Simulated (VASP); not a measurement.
# ZrCu (Pm-3m) in VASP: a series of runs

Runs on ZrCu. Level: PBEsol. Tasks: single point.

Everything below comes from runs of VASP 6.6.1. Logs are shortened: lines on timing, memory, paths and dates and some standing lists are left out, and cuts for length are marked.

## Step 1: The cell of the first run

Symmetry: Pm-3m, No. 221, cubic system. Conventional cell: a = 3.184 Å, b = 3.184 Å, c = 3.184 Å, α = 90.00°, β = 90.00°, γ = 90.00°. Within 3.6 Å of Zr (site symmetry m-3m) lie 8 Cu at 2.76 Å and 6 Zr at 3.18 Å. Cu (site symmetry m-3m) has 8 Zr at 2.76 Å and 6 Cu at 3.18 Å within 3.6 Å.

## Step 2: Single point, PBEsol

INCAR

```
ALGO     = Normal         # electronic algorithm
EDIFF    = 1E-6           # SCF threshold, eV
ENCUT    = 600            # plane-wave cutoff, eV
GGA      = PS             # functional
GGA_COMPAT= False        
ISIF     = 2              # what is computed and relaxed
ISMEAR   = -1             # smearing method
LASPH    = True           # aspherical terms in the spheres
LCHARG   = True           # write CHGCAR
LELF     = True           # ELF
LREAL    = False          # projectors in reciprocal space
LVHAR    = True         
LWAVE    = False          # write WAVECAR
NBANDS   = 18             # bands
NELM     = 120            # most SCF steps
PREC     = Accurate       # precision mode
SIGMA    = 0.2            # smearing width, eV
```

KPOINTS

```
Automatic mesh
0
Gamma
  6 6 6
  0.5 0.5 0.5
```

POSCAR

```
ZrCu
1.0
    3.1835242944      0.0000000000      0.0000000000
    0.0000000000      3.1835242944      0.0000000000
    0.0000000000      0.0000000000      3.1835242944
Zr Cu
1 1
Direct
    0.5000000000      0.5000000000      0.5000000000
    0.0000000000      0.0000000000      0.0000000000
```

Potentials or basis: VASP PAW PBE potentials, release 64 (Zr_sv, Cu).

On the command line:

```sh
$ cat potpaw_PBE.64/Zr_sv/POTCAR potpaw_PBE.64/Cu/POTCAR > POTCAR
$ mpirun -np 1 vasp_std > vasp.out
```

OUTCAR:

```text
EDIFF = 1E-6
   ENCUT = 600
   GGA = PS
   ISIF = 2
   ISMEAR = -1
   LASPH = True
   LREAL = False
   NELM = 120
   PREC = Accurate

 ion  position               nearest neighbor table
   1  0.500  0.500  0.500-   2 2.76   2 2.76   2 2.76   2 2.76   2 2.76   2 2.76   2 2.76   2 2.76

   2  0.000  0.000  0.000-   1 2.76   1 2.76   1 2.76   1 2.76   1 2.76   1 2.76   1 2.76   1 2.76

  LATTYP: Found a simple cubic cell.
 ALAT       =     3.1835242944

  Lattice vectors:

 A1 = (   3.1835242944,   0.0000000000,   0.0000000000)
 A2 = (   0.0000000000,   3.1835242944,   0.0000000000)
 A3 = (   0.0000000000,   0.0000000000,   3.1835242944)

Analysis of symmetry for initial positions (statically):
=====================================================================
 Subroutine PRICEL returns:
 Original cell was already a primitive cell.

 Routine SETGRP: Setting up the symmetry group for a
 simple cubic supercell.

 Subroutine GETGRP returns: Found 48 space group operations
 (whereof 48 operations were pure point group operations)
 out of a pool of 48 trial point group operations.

The static configuration has the point symmetry O_h .

Analysis of symmetry for dynamics (positions and initial velocities):
=====================================================================
 Subroutine PRICEL returns:
 Original cell was already a primitive cell.

 Routine SETGRP: Setting up the symmetry group for a
 simple cubic supercell.

 Subroutine GETGRP returns: Found 48 space group operations
 (whereof 48 operations were pure point group operations)
 out of a pool of 48 trial point group operations.

The dynamic configuration has the point symmetry O_h .

 Subroutine INISYM returns: Found 48 space group operations
 (whereof 48 operations are pure point group operations),
 and found     1 'primitive' translations

----------------------------------------------------------------------------------------

                                     Primitive cell

  volume of cell :      32.2645

  direct lattice vectors                    reciprocal lattice vectors
     3.183524294  0.000000000  0.000000000     0.314117282  0.000000000  0.000000000
     0.000000000  3.183524294  0.000000000     0.000000000  0.314117282  0.000000000
     0.000000000  0.000000000  3.183524294     0.000000000  0.000000000  0.314117282

  length of vectors
     3.183524294  3.183524294  3.183524294     0.314117282  0.314117282  0.314117282

  position of ions in fractional coordinates (direct lattice)
     0.500000000  0.500000000  0.500000000
     0.000000000  0.000000000  0.000000000

  ion indices of the primitive-cell ions
   primitive index   ion index
                 1           1
                 2           2

----------------------------------------------------------------------------------------

 KPOINTS: Automatic mesh

Automatic generation of k-mesh.
 Grid dimensions read from file:
 generate k-points for:    6    6    6

 Generating k-lattice:

  Cartesian coordinates                     Fractional coordinates (reciprocal lattice)
     0.052352880  0.000000000  0.000000000     0.166666667  0.000000000  0.000000000
     0.000000000  0.052352880  0.000000000     0.000000000  0.166666667  0.000000000
     0.000000000  0.000000000  0.052352880     0.000000000  0.000000000  0.166666667

  Length of vectors
     0.052352880  0.052352880  0.052352880

  Shift w.r.t. Gamma in fractional coordinates (k-lattice)
     0.500000000  0.500000000  0.500000000

 Subroutine IBZKPT returns following result:
 ===========================================

 Found     10 irreducible k-points:

 Following reciprocal coordinates:
            Coordinates               Weight
  0.083333  0.083333  0.083333      8.000000
  0.250000  0.083333  0.083333     24.000000
  0.416667  0.083333  0.083333     24.000000
  0.250000  0.250000  0.083333     24.000000
  0.416667  0.250000  0.083333     48.000000
  0.416667  0.416667  0.083333     24.000000
  0.250000  0.250000  0.250000      8.000000
  0.416667  0.250000  0.250000     24.000000
  0.416667  0.416667  0.250000     24.000000
  0.416667  0.416667  0.416667      8.000000
   k-points           NKPTS =     10   k-points in BZ     NKDIM =     10   number of bands    NBANDS=     18
   number of dos      NEDOS =    301   number of ions     NIONS =      2
   total plane-waves  NPLWV =  21952
   dimension x,y,z NGX =    28 NGY =   28 NGZ =   28
   dimension x,y,z NGXF=    56 NGYF=   56 NGZF=   56
   ions per type =               1   1
   NGX,Y,Z   is equivalent  to a cutoff of  14.62, 14.62, 14.62 a.u.
   NGXF,Y,Z  is equivalent  to a cutoff of  29.24, 29.24, 29.24 a.u.
 SYSTEM =  unknown system
   PREC   = accura    normal or accurate (medium, high low for compatibility)
   ISTART =      0    job   : 0-new  1-cont  2-samecut
   ICHARG =      2    charge: 1-file 2-atom 10-const
   ISPIN  =      1    spin polarized calculation?
   LNONCOLLINEAR =      F non collinear calculations
   LSORBIT =      F    spin-orbit coupling
   LASPH  =      T    aspherical Exc in radial PAW
   ENCUT  =  600.0 eV  44.10 Ry    6.64 a.u.   6.36  6.36  6.36*2*pi/ulx,y,z
   NELM   =    120;   NELMIN=  2; NELMDL= -5     # of ELM steps
   EDIFF  = 0.1E-05   stopping-criterion for ELM
   LREAL  =      F    real-space projection
   EDIFFG = 0.1E-04   stopping-criterion for IOM
   NSW    =      0    number of steps for IOM
   IBRION =     -1    ionic relax: 0-MD 1-quasi-New 2-CG
   NFREE  =      0    steps in history (QN), initial steepest desc. (CG)
   ISIF   =      2    stress and relaxation
   ISYM   =      2    0-nonsym 1-usesym 2-fastsym
   POTIM  = 0.5000    time-step for ionic-motion
   TEBEG  =    0.0;   TEEND  =   0.0 temperature during run
   PSTRESS=    0.0 pullay stress
   NELECT =      23.0000    total number of electrons
   NUPDOWN=      -1.0000    fix difference up-down
   EMIN   =  10.00;   EMAX   =-10.00  energy-range for DOS
   EFERMI =   0.00;   METHOD = LEGACY
   ISMEAR =    -1;   SIGMA  =   0.20  broadening in eV -4-tet -1-fermi 0-gaus
   EFERMI_NEDOS =   21; number of points for ismear=-14 and -15
   IALGO  =     38    algorithm
   IMIX   =      4    mixing-type and parameters
     AMIX     =   0.40;   BMIX     =  1.00
     AMIX_MAG =   1.60;   BMIX_MAG =  1.00
  volume/ion in A,a.u.               =      16.13       108.87
  Fermi-wavevector in a.u.,A,eV,Ry     =   1.462433  2.763597 29.098915  2.138710
  Thomas-Fermi vector in A             =   2.578647
   LORBIT       =      0    0 simple, 1 ext, 2 COOP (PROOUT), +10 PAW based schemes
   GGA     = PS    functional components
   LHFCALC =     F    Hartree Fock is set to
   AEXX    =    0.0000 exact exchange contribution
   IVDW    =     0    specifies the selected vdW correction
   LEPSILON=     F    determine dielectric tensor
   LRPA    =     F    only Hartree local field effects (RPA)
 non-spin polarized calculation
  energy-cutoff  :      600.00
  volume of cell :       32.26
 maximum number of plane-waves:      1088
 NGX is ok and might be reduce to    28
   NGX = 13   NGY = 13   NGZ = 13

 number of electron      22.9999993 magnetization

 Free energy of the ion-electron system (eV)
  ---------------------------------------------------
  ext. energy  EPLUGINS =         0.00000000
  ---------------------------------------------------
  free energy    TOTEN  =       -13.73112374 eV

  energy without entropy =      -13.48304808  energy(sigma->0) =      -13.60708591

 E-fermi :   9.4250     XC(G=0): -12.2279

 val. band max:        9.3773827332   @ k =   0.2500   0.2500   0.2500
 cond. band min:       9.6459296482   @ k =   0.2500   0.2500   0.0833
 fundamental gap:      0.2685469149
 Fermi energy:         9.4249968208

 k-point     1 :       0.0833    0.0833    0.0833
  band No.  band energies     occupation
      1     -39.1518      2.00000
      2     -17.0227      2.00000
      3     -17.0126      2.00000
      4     -17.0126      2.00000
      5       2.2933      2.00000
      6       5.0571      2.00000
[... 10 lines left out ...]
     17      17.0154      0.00000
     18      17.3724      0.00000

 k-point     2 :       0.2500    0.0833    0.0833
  band No.  band energies     occupation
      1     -39.1282      2.00000
      2     -17.2833      2.00000
      3     -16.9942      2.00000
      4     -16.9898      2.00000
      5       3.2699      2.00000
      6       5.3121      2.00000
[... 10 lines left out ...]
     17      19.0821      0.00000
     18      19.3804      0.00000

 k-point     3 :       0.4167    0.0833    0.0833
  band No.  band energies     occupation
      1     -39.1044      2.00000
      2     -17.5385      2.00000
      3     -16.9696      2.00000
      4     -16.9668      2.00000
      5       4.7533      2.00000
      6       5.6122      2.00000
[... 10 lines left out ...]
     17      20.0959      0.00000
     18      20.9843      0.00000

 k-point     4 :       0.2500    0.2500    0.0833
  band No.  band energies     occupation
      1     -39.1051      2.00000
      2     -17.2631      2.00000
      3     -17.2374      2.00000
      4     -16.9675      2.00000
      5       4.0079      2.00000
      6       5.3998      2.00000
[... 10 lines left out ...]
     17      17.8389      0.00000
     18      20.4710      0.00000

 k-point     5 :       0.4167    0.2500    0.0833
  band No.  band energies     occupation
      1     -39.0819      2.00000
      2     -17.4978      2.00000
      3     -17.2170      2.00000
      4     -16.9430      2.00000
      5       4.7527      2.00000
      6       5.3474      2.00000
[... 10 lines left out ...]
     17      18.9459      0.00000
     18      20.5580      0.00000

 k-point     6 :       0.4167    0.4167    0.0833
  band No.  band energies     occupation
      1     -39.0592      2.00000
      2     -17.4595      2.00000
      3     -17.4533      2.00000
      4     -16.9176      2.00000
      5       4.4504      2.00000
      6       5.1376      2.00000
[... 10 lines left out ...]
     17      18.2209      0.00000
     18      19.2437      0.00000

 k-point     7 :       0.2500    0.2500    0.2500
  band No.  band energies     occupation
      1     -39.0824      2.00000
      2     -17.2378      2.00000
      3     -17.2105      2.00000
      4     -17.2105      2.00000
      5       4.7374      2.00000
      6       5.7603      2.00000
[... 10 lines left out ...]
     17      18.4423      0.00000
     18      18.4423      0.00000

 k-point     8 :       0.4167    0.2500    0.2500
  band No.  band energies     occupation
      1     -39.0595      2.00000
      2     -17.4618      2.00000
      3     -17.1940      2.00000
      4     -17.1835      2.00000
      5       5.1930      2.00000
      6       5.5113      2.00000
[... 10 lines left out ...]
     17      17.2696      0.00000
     18      20.4668      0.00000

 k-point     9 :       0.4167    0.4167    0.2500
  band No.  band energies     occupation
      1     -39.0370      2.00000
      2     -17.4275      2.00000
      3     -17.4231      2.00000
      4     -17.1602      2.00000
      5       5.1168      2.00000
      6       5.4859      2.00000
[... 10 lines left out ...]
     17      16.4749      0.00000
     18      19.5433      0.00000

 k-point    10 :       0.4167    0.4167    0.4167
  band No.  band energies     occupation
      1     -39.0146      2.00000
      2     -17.3964      2.00000
      3     -17.3926      2.00000
      4     -17.3926      2.00000
      5       5.6001      2.00000
      6       5.7835      2.00000
[... 10 lines left out ...]
     17      18.0813      0.00000
     18      18.0813      0.00000

------------------------ aborting loop because EDIFF is reached ----------------------------------------

  FORCE on cell =-STRESS in cart. coord.  units (eV):
  Direction    XX          YY          ZZ          XY          YZ          ZX
  --------------------------------------------------------------------------------------
  -------------------------------------------------------------------------------------
  Total        1.2350490      1.2350490      1.2350490     -0.0000000     -0.0000000      0.0000000
  in kB       61.3296204     61.3296204     61.3296204     -0.0000000     -0.0000000      0.0000000
  external PRESSURE =      61.3296204 kB  Pullay stress =       0.0000000 kB

 VOLUME and BASIS-vectors are now :
 -----------------------------------------------------------------------------
  energy-cutoff  :      600.00
  volume of cell :       32.26
      direct lattice vectors                 reciprocal lattice vectors
     3.183524294  0.000000000  0.000000000     0.314117282  0.000000000  0.000000000
     0.000000000  3.183524294  0.000000000     0.000000000  0.314117282  0.000000000
     0.000000000  0.000000000  3.183524294     0.000000000  0.000000000  0.314117282

 POSITION                                       TOTAL-FORCE (eV/Angst)
 -----------------------------------------------------------------------------------
      1.59176      1.59176      1.59176         0.000000      0.000000      0.000000
      0.00000      0.00000      0.00000         0.000000      0.000000      0.000000
 -----------------------------------------------------------------------------------
    total drift:                                0.000000      0.000000      0.000000

  FREE ENERGIE OF THE ION-ELECTRON SYSTEM (eV)
  ---------------------------------------------------
  free  energy   TOTEN  =       -13.7311237398 eV

  energy  without entropy=      -13.4830480759  energy(sigma->0) =      -13.60708591
```

Run time: 6.9 s. Hardware: 1 thread of AMD EPYC 9R45 (Zen 5), shared host; peak memory 0.13 GiB.

Results:

```
Free energy : -13.7311 eV
Pressure    : 6.1 GPa
```

Caveat: the PAW data sets were made with another functional, which shifts forces and pressure a little.

## Step 3: Single point, PBEsol

This run uses another cell than the first one, of 15.93 Å³/atom, 0.987 times its volume.

INCAR

```
PREC = Accurate
ENCUT = 600
EDIFF = 1E-6
ISMEAR = -1
SIGMA = 0.2
LREAL = False
LASPH = True
NELM = 120
ALGO = Normal
ISIF = 2
LWAVE = False
LCHARG = True
GGA = PS
LELF = True
LVHAR = True
NBANDS = 18
GGA_COMPAT = False
```

KPOINTS is that of step 2.

POSCAR

```
ZrCu
1.0
    3.1700475729      0.0000000000      0.0000000000
    0.0000000000      3.1700475729      0.0000000000
    0.0000000000      0.0000000000      3.1700475729
Zr Cu
1 1
Direct
    0.5000000000      0.5000000000      0.5000000000
    0.0000000000      0.0000000000      0.0000000000
```

Potentials or basis: VASP PAW PBE potentials, release 64 (Zr_sv, Cu).

On the command line:

```sh
$ cat potpaw_PBE.64/Zr_sv/POTCAR potpaw_PBE.64/Cu/POTCAR > POTCAR
$ mpirun -np 1 vasp_std > vasp.out
```

OUTCAR:

```text
PREC = Accurate
   ENCUT = 600
   EDIFF = 1E-6
   ISMEAR = -1
   LREAL = False
   LASPH = True
   NELM = 120
   ISIF = 2
   GGA = PS

 ion  position               nearest neighbor table
   1  0.500  0.500  0.500-   2 2.75   2 2.75   2 2.75   2 2.75   2 2.75   2 2.75   2 2.75   2 2.75

   2  0.000  0.000  0.000-   1 2.75   1 2.75   1 2.75   1 2.75   1 2.75   1 2.75   1 2.75   1 2.75

  LATTYP: Found a simple cubic cell.
 ALAT       =     3.1700475729

[... 381 lines left out ...]

------------------------ aborting loop because EDIFF is reached ----------------------------------------

  FORCE on cell =-STRESS in cart. coord.  units (eV):
  Direction    XX          YY          ZZ          XY          YZ          ZX
  --------------------------------------------------------------------------------------
  -------------------------------------------------------------------------------------
  Total        1.6310464      1.6310464      1.6310464     -0.0000000     -0.0000000      0.0000000
  in kB       82.0312955     82.0312955     82.0312955     -0.0000000     -0.0000000      0.0000000
  external PRESSURE =      82.0312955 kB  Pullay stress =       0.0000000 kB

 VOLUME and BASIS-vectors are now :
 -----------------------------------------------------------------------------
  energy-cutoff  :      600.00
  volume of cell :       31.86
      direct lattice vectors                 reciprocal lattice vectors
     3.170047573  0.000000000  0.000000000     0.315452679  0.000000000  0.000000000
     0.000000000  3.170047573  0.000000000     0.000000000  0.315452679  0.000000000
     0.000000000  0.000000000  3.170047573     0.000000000  0.000000000  0.315452679

 POSITION                                       TOTAL-FORCE (eV/Angst)
 -----------------------------------------------------------------------------------
      1.58502      1.58502      1.58502         0.000000      0.000000      0.000000
      0.00000      0.00000      0.00000         0.000000      0.000000      0.000000
 -----------------------------------------------------------------------------------
    total drift:                                0.000000      0.000000      0.000000

  FREE ENERGIE OF THE ION-ELECTRON SYSTEM (eV)
  ---------------------------------------------------
  free  energy   TOTEN  =       -13.7125686388 eV

  energy  without entropy=      -13.4679779900  energy(sigma->0) =      -13.59027331
```

OSZICAR:

```text
N       E                     dE             d eps       ncg     rms          rms(c)
DAV:   1     0.194512418190E+03    0.19451E+03   -0.12898E+04   368   0.189E+03
DAV:   2    -0.715542589379E+00   -0.19523E+03   -0.18877E+03   364   0.390E+02
DAV:   3    -0.154108232607E+02   -0.14695E+02   -0.14240E+02   604   0.102E+02
DAV:   4    -0.158624196998E+02   -0.45160E+00   -0.44286E+00   488   0.151E+01
DAV:   5    -0.158859715641E+02   -0.23552E-01   -0.23514E-01   540   0.285E+00    0.201E+01
DAV:   6    -0.175806143567E+02   -0.16946E+01   -0.50527E+01   378   0.162E+02    0.119E+01
DAV:   7    -0.138165729863E+02    0.37640E+01   -0.10007E+01   386   0.596E+01    0.407E+00
DAV:   8    -0.139619572112E+02   -0.14538E+00   -0.23014E+00   520   0.311E+01    0.442E+00
DAV:   9    -0.137095482426E+02    0.25241E+00   -0.11097E+00   486   0.236E+01    0.578E-01
DAV:  10    -0.137133071940E+02   -0.37590E-02   -0.41815E-02   402   0.220E+00    0.451E-01
DAV:  11    -0.137126019373E+02    0.70526E-03   -0.23891E-03   538   0.542E-01    0.117E-01
DAV:  12    -0.137125679169E+02    0.34020E-04   -0.28816E-04   552   0.151E-01    0.242E-02
DAV:  13    -0.137125703661E+02   -0.24492E-05   -0.36132E-05   498   0.103E-01    0.262E-02
DAV:  14    -0.137125685953E+02    0.17708E-05   -0.60018E-06   480   0.258E-02    0.647E-03
DAV:  15    -0.137125686388E+02   -0.43482E-07   -0.18045E-06   320   0.136E-02
   1 F= -.13712569E+02 E0= -.13590273E+02  d E =-.244591E+00
```

stdout:

```text
POSCAR found type information on POSCAR ZrCu
 POSCAR found :  2 types and       2 ions
 scaLAPACK will be used
 -----------------------------------------------------------------------------
|                                                                             |
|                                                                             |
|     You enforced a specific xc type in the INCAR file but a different       |
|     I HOPE YOU KNOW WHAT YOU ARE DOING!                                     |
|                                                                             |
 -----------------------------------------------------------------------------

 LDA part: xc-table for (Slater+PW92), standard interpolation
 POSCAR, INCAR and KPOINTS ok, starting setup
 FFT: planning ... GRIDC
 FFT: planning ... GRID_SOFT
 FFT: planning ... GRID
 WAVECAR not read
 entering main loop
```

It took 6.9 s on 1 thread of AMD EPYC 9R45 (Zen 5), shared host; peak memory 0.13 GiB.

Results:

```yaml
Free_energy: -13.7126 eV
Pressure: 8.2 GPa
```

Caveat: the PAW data sets were made with another functional, which shifts forces and pressure a little.
